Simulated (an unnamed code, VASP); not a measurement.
# In4Ga5N9 (In0.45Ga0.55N, wurtzite) in two plane-wave programs, part 2 of 2

One calculation is typed for both programs; each brings its own data sets. How far apart do they land? The cell is invented: As first built, before any earlier steps moved the atoms or strained the cell (in the runner's words): 3x3x1 conventional cells of the GaN type (36 atoms: 18 N, 10 Ga, 8 In); Ga/In share their sites, the best of 600 random draws by like-pair counts in two shells; start lattice by linear mixing of the end members' cells; atoms moved at random by 0.02 A. It may not be a known or stable phase. Of the first pair: The structure shown is the start of the unnamed-code relaxation below; VASP solves that cell, so the two are compared at the walk's first step.

VASP 6.6.1 and the unnamed code.

So far: The starting structure; the unnamed code: relaxation, r2SCAN.

### Step 3. VASP: single point, r2SCAN, start cell, pair 1

Level of this step: r2SCAN; plane waves and PAW (N, Ga_d, In_d); invented cell (VASP).

The same cell, functional, mesh and smearing now go to VASP, with its own data sets.

Lines of VASP's logs that name or quote its potential files are left out.

File INCAR:

```
SYSTEM = In4Ga5N9
PREC = Accurate
ENCUT = 580
EDIFF = 1E-06
NELM = 120
ISMEAR = -1
SIGMA = 0.01
LREAL = Auto
ALGO = Normal
METAGGA = R2SCAN
LASPH = .TRUE.
NBANDS = 188
LORBIT = 11
LWAVE = .FALSE.
LCHARG = .FALSE.
ISIF = 2
GGA_COMPAT = .FALSE.
EFERMI = MIDGAP
LMIXTAU = .TRUE.
KPAR = 4
```

File POSCAR:

```
In4Ga5N9
1.0
   10.0332800000      0.0204800000      0.0012300000
   -4.9989000000      8.6781000000     -0.0025100000
    0.0006600000     -0.0011800000      5.3937400000
N Ga In
18 10 8
Direct
    0.0915226871      0.2103282011      0.3589374629
    0.2354490695      0.1317728719      0.8984380314
    0.1056790529      0.5518902360      0.3584442816
    0.2046508636      0.4348380241      0.8975478467
    0.0931258949      0.8835180488      0.3942353702
    0.2134615627      0.7611096211      0.8958436683
    0.4654463089      0.2335299550      0.3632569722
    0.5682743369      0.1316739513      0.8626911056
    0.4506076967      0.5451467665      0.3954239676
    0.5673307222      0.4387478230      0.8613695581
    0.4527715214      0.9083087558      0.3957407932
    0.5719585368      0.7863751421      0.8947725127
    0.7719647167      0.2056808560      0.3634522136
    0.8879106194      0.1101896793      0.8656487791
    0.7711346627      0.5659343469      0.3624520276
    0.8852244569      0.4428773295      0.9009746106
    0.7948439148      0.8982435845      0.3610624415
    0.8700656657      0.7684053450      0.8621769897
    0.1027482744      0.2194806581      0.9994780090
    0.1021680519      0.5478170665      0.0031238721
    0.4568457757      0.2313548008      0.9968628040
    0.5641167418      0.1209405271      0.4975415384
    0.5635210447      0.4446763484      0.4972288258
    0.7797498509      0.2215700964      0.9972295751
    0.8856094318      0.1067221538      0.4939019258
    0.7756874712      0.5558118297      0.9972191823
    0.7843284256      0.8937456063      0.9972817706
    0.8808987805      0.7768573109      0.4968104518
    0.2295089754      0.1191371938      0.4956146826
    0.2155339708      0.4369247340      0.5005676162
    0.1025042532      0.8887979373      0.9971753927
    0.2189379324      0.7761499644      0.5007246999
    0.4451646607      0.5491247285      0.9968464832
    0.4497010721      0.8995250582      0.9985473300
    0.5657045633      0.7831323855      0.4972745897
    0.8789982732      0.4398296389      0.4978591487
```

File KPOINTS:

```
Automatic mesh
0
Gamma
2 2 4
0 0 0
```

PAW data sets: N, Ga_d and In_d (PBE family, release 64).

Launch:

```sh
mpirun -np 4 vasp_std
```

Numbers of over 12 decimals in the logs are rounded to 6 here.

Output:

```text
[banner, memory and clock lines left out]
running    4 mpi-ranks, on    1 nodes
[...]
|                                                                             |
|               ----> ADVICE to this user running VASP <----                  |
|                                                                             |
|     You enforced a specific xc type in the INCAR file but a different       |
|     [... a line on the potential file left out ...]
|     I HOPE YOU KNOW WHAT YOU ARE DOING!                                     |
|                                                                             |

 LDA part: xc-table for (None), standard interpolation
 POSCAR, INCAR and KPOINTS ok, starting setup
[...]
entering main loop
       N       E                     dE             d eps       ncg     rms          rms(c)
DAV:   1     0.572151109163E+04    0.57215E+04   -0.13877E+05  4652   0.317E+03
DAV:   2     0.119904466106E+04   -0.45225E+04   -0.42930E+04  4512   0.960E+02
DAV:   3    -0.276457524510E+03   -0.14755E+04   -0.13992E+04  5256   0.375E+02
DAV:   4    -0.547441591738E+03   -0.27098E+03   -0.26351E+03  5688   0.154E+02
[...]
DAV:  20    -0.473177786478E+03   -0.90573E-05   -0.23028E-05  6144   0.404E-02    0.150E-02
DAV:  21    -0.473177807993E+03   -0.21516E-04   -0.19628E-05  5136   0.220E-02    0.517E-03
DAV:  22    -0.473177808817E+03   -0.82372E-06   -0.19228E-06  3104   0.103E-02
   1 F= -.47317781E+03 E0= -.47317781E+03  d E =0.000000E+00
```

Hardware: 4 MPI ranks of AMD EPYC 9R45 (Zen 5), shared host.

Parts of OUTCAR (step 3):

```text
  Total        4.3764061      4.4001949      3.7124371      0.0735933      0.0022814     -0.0022811
  in kB       14.9128374     14.9938993     12.6503276      0.2507732      0.0077738     -0.0077729
  external PRESSURE =      14.1856881 kB  Pullay stress =       0.0000000 kB

 POSITION                                       TOTAL-FORCE (eV/Angst)
 -----------------------------------------------------------------------------------
     -0.13290      1.82670      1.93560        -0.017639     -0.006709     -0.006650
      1.70420      1.14730      4.84590         0.010138      0.022852      0.027675
     -1.69830      4.79110      1.93210         0.006642      0.006685     -0.018587
     -0.11980      3.77670      4.84030        -0.020526     -0.015885      0.019597
     -3.48200      7.66870      2.12430        -0.014054     -0.010956      0.034339
     -1.66240      6.60830      4.83030         0.002613     -0.021928      0.015116
      3.50280      2.03570      1.95930         0.022985      0.009529     -0.000975
      5.04400      1.15330      4.65350        -0.005619      0.016285     -0.005745
      1.79620      4.73960      2.13200         0.018693     -0.022325      0.033777
      3.49950      3.81810      4.64560         0.017989     -0.015829     -0.003945
      0.00250      7.89120      2.13280        -0.012249      0.032091      0.030583
      1.80820      6.83490      4.82490         0.017253      0.016071      0.031731
      6.71740      1.80030      1.96080        -0.006265     -0.024526      0.000236
      8.35840      0.97340      4.66990         0.005211      0.002114     -0.004343
[...]
-----------------------------------------------------------------------------------
    total drift:                                0.015240     -0.004172     -0.002600

  FREE ENERGIE OF THE ION-ELECTRON SYSTEM (eV)
  ---------------------------------------------------
  free  energy   TOTEN  =      -473.1778088172 eV

  energy  without entropy=     -473.1778088172  energy(sigma->0) =     -473.17780882

[... 3 further parts left out ...]
[key lines of the parts left out:]
E-fermi :   6.4264
```

The run ends at a pressure of 1.42 GPa, with forces up to 0.046 eV/Å.

### Step 4. Side by side

Known differences besides the potentials themselves: VASP keeps PBE cores, the unnamed code makes them for the functional; the cutoff is 500 eV in the unnamed code and 580 eV in VASP (PREC = Accurate, projectors in real space). Total energies have different zeros and are not compared.

The largest component of a force difference here is 31 meV/Å.

### Step 5. The unnamed code: relaxation, r2SCAN

This run makes the geometry at which the two programs are then compared. The cell compared in this pair holds 471.86 Å³, against 470.18 Å³ for the pair before.

The structure compared here is the end of the unnamed-code relaxation.

This is the run of step 2 again, met here at its other cell.

### Step 6. VASP: single point, r2SCAN, relaxed cell, pair 2

The same cell, functional, mesh and smearing now go to VASP, with its own data sets.

INCAR: that of step 3 with these lines changed.

```diff
@@ -2,3 +2,3 @@
 PREC = Accurate
-ENCUT = 580
+ENCUT = 660
 EDIFF = 1E-06
```

File POSCAR:

```
In4Ga5N9
1.0
   10.0496030000      0.0232580000      0.0014460000
   -5.0046570000      8.6913160000     -0.0027700000
    0.0007770000     -0.0012760000      5.3951350000
N Ga In
18 10 8
Direct
    0.0912300000      0.2101700000      0.3588200000
    0.2357500000      0.1321700000      0.8990100000
    0.1055100000      0.5517900000      0.3586800000
    0.2042300000      0.4346200000      0.8982000000
    0.0928300000      0.8833800000      0.3949500000
    0.2131900000      0.7607100000      0.8966500000
    0.4660100000      0.2338400000      0.3630400000
    0.5685500000      0.1320000000      0.8625000000
    0.4506800000      0.5449500000      0.3960900000
    0.5676100000      0.4387500000      0.8611100000
    0.4528900000      0.9086100000      0.3964900000
    0.5722200000      0.7865100000      0.8954400000
    0.7718500000      0.2053600000      0.3631300000
    0.8879600000      0.1101500000      0.8653200000
    0.7709900000      0.5661400000      0.3621100000
    0.8851900000      0.4428500000      0.9014400000
    0.7950000000      0.8982900000      0.3607100000
    0.8697600000      0.7682700000      0.8618600000
    0.1025800000      0.2194500000      0.9995200000
    0.1018700000      0.5475900000      0.0035900000
    0.4572300000      0.2316700000      0.9965500000
    0.5643800000      0.1210900000      0.4972900000
    0.5637800000      0.4447900000      0.4969700000
    0.7798200000      0.2216000000      0.9969100000
    0.8855500000      0.1065400000      0.4932200000
    0.7756400000      0.5558300000      0.9968500000
    0.7843700000      0.8937800000      0.9969500000
    0.8807600000      0.7768700000      0.4964200000
    0.2296300000      0.1192700000      0.4951500000
    0.2153300000      0.4367200000      0.5004600000
    0.1021500000      0.8886900000      0.9973300000
    0.2188400000      0.7760300000      0.5008800000
    0.4451800000      0.5489800000      0.9968300000
    0.4497900000      0.8997000000      0.9986400000
    0.5660300000      0.7832600000      0.4973000000
    0.8787300000      0.4396900000      0.4973600000
```

KPOINTS is that of step 3.

Launch:

```sh
mpirun -np 4 vasp_std
```

Output:

```text
[banner, memory and clock lines left out]
running    4 mpi-ranks, on    1 nodes
[...]
[... a notice as in an earlier step ...]

 LDA part: xc-table for (None), standard interpolation
 POSCAR, INCAR and KPOINTS ok, starting setup
[...]
entering main loop
       N       E                     dE             d eps       ncg     rms          rms(c)
DAV:   1     0.609878128295E+04    0.60988E+04   -0.14924E+05  4664   0.342E+03
DAV:   2     0.132135540101E+04   -0.47774E+04   -0.45242E+04  4512   0.104E+03
DAV:   3    -0.248953454333E+03   -0.15703E+04   -0.14926E+04  5256   0.398E+02
DAV:   4    -0.542795868938E+03   -0.29384E+03   -0.28425E+03  5600   0.164E+02
[...]
DAV:  22    -0.473200967489E+03   -0.62647E-04   -0.12545E-05  4312   0.175E-02    0.201E-02
DAV:  23    -0.473200969446E+03   -0.19574E-05   -0.19072E-06  3104   0.752E-03    0.180E-02
DAV:  24    -0.473200969114E+03    0.33197E-06   -0.40635E-07  2704   0.563E-03
   1 F= -.47320097E+03 E0= -.47320097E+03  d E =0.000000E+00
```

From OUTCAR (step 6):

```text
  Total        2.1709494      2.1278296      2.3369447     -0.0590457      0.0004702      0.0043301
  in kB        7.3713185      7.2249082      7.9349450     -0.2004858      0.0015964      0.0147024
  external PRESSURE =       7.5103906 kB  Pullay stress =       0.0000000 kB

 POSITION                                       TOTAL-FORCE (eV/Angst)
 -----------------------------------------------------------------------------------
     -0.13472      1.82832      1.93543         0.014756      0.008978      0.016258
      1.70843      1.15307      4.85026         0.007100     -0.027221     -0.014540
     -1.70091      4.79778      1.93375         0.004150      0.004421      0.024935
     -0.12200      3.78102      4.84500         0.028995      0.010733     -0.017219
     -3.48780      7.67939      2.12850         0.026613      0.015222      0.005235
     -1.66392      6.61539      4.83575         0.009397      0.041660     -0.008666
      3.51321      2.04275      1.95868        -0.022750     -0.014560      0.010158
      5.05376      1.15938      4.65376        -0.004183     -0.023002      0.006718
      1.80218      4.74631      2.13610        -0.032175      0.007976      0.007867
      3.50913      3.82542      4.64541        -0.017643      0.005632      0.005875
      0.00439      7.90704      2.13726        -0.013384     -0.027759      0.005516
      1.81507      6.84797      4.82967        -0.026417     -0.012962      0.001556
      6.72931      1.80234      1.95968        -0.001147      0.015741      0.009703
      8.37305      0.97690      4.66950         0.000671     -0.001527     -0.004533
[...]
-----------------------------------------------------------------------------------
    total drift:                                0.038784     -0.000992      0.073806

  FREE ENERGIE OF THE ION-ELECTRON SYSTEM (eV)
  ---------------------------------------------------
  free  energy   TOTEN  =      -473.2009691143 eV

  energy  without entropy=     -473.2009691143  energy(sigma->0) =     -473.20096911

[... 1 part as in an earlier step ...]

[... 2 further parts left out ...]
[key lines of the parts left out:]
E-fermi :   6.3749
```

The run ends at a pressure of 0.75 GPa, with forces up to 0.044 eV/Å.

### Step 7. Side by side

What differs besides the data sets and the points named for the pairs above, as far as they apply: the cutoff is 500 eV in the unnamed code and 660 eV in VASP (PREC = Accurate, projectors in real space); the unnamed code's pressure holds a Pulay correction, VASP's none. Total energies have different zeros and are not compared.

Compared:

| quantity | unnamed code | VASP | difference |
| --- | --- | --- | --- |
| pressure (GPa) | 0.01 | 0.75 | -0.74 |
| gap on the k mesh (eV) | 1.002 | 1.014 | -0.012 |

The largest component of a force difference here is 31 meV/Å. A gap on the mesh is an upper bound, since the band edges may lie between its points.

### Step 8. What came out

| Quantity | Value |
| --- | --- |
| r.m.s. force difference (single point, r2SCAN, start cell, pair 1) | 11 meV/Å |
| difference in gap on the k mesh (single point, r2SCAN, relaxed cell, pair 2) | -0.012 eV |
| r.m.s. force difference (single point, r2SCAN, relaxed cell, pair 2) | 11 meV/Å |
| difference in pressure (single point, r2SCAN, relaxed cell, pair 2) | -0.74 GPa |

The r.m.s. force difference is 11 meV/Å (single point, r2SCAN, relaxed cell, pair 2), within the 12 meV/Å picked in this series as the mark of a large difference. Such differences can come from data sets, numerical settings and the points named under the comparisons, not from the functional's error against experiment.

[Lines on the potential files, build, host, timing and source positions are cut from VASP's logs without a mark.]

[Logs are printed without paths, hosts, clocks, repeated set-up lines and the standing remarks that a program may print on its own settings, such as how far it seeks lower states.]

[Hosts, paths, dates, database ids (printed as entryN), source tags and the programs' standing remarks are cut or masked in the printed files.]

[VASP runs that did not converge can be left out without a line of their own.]
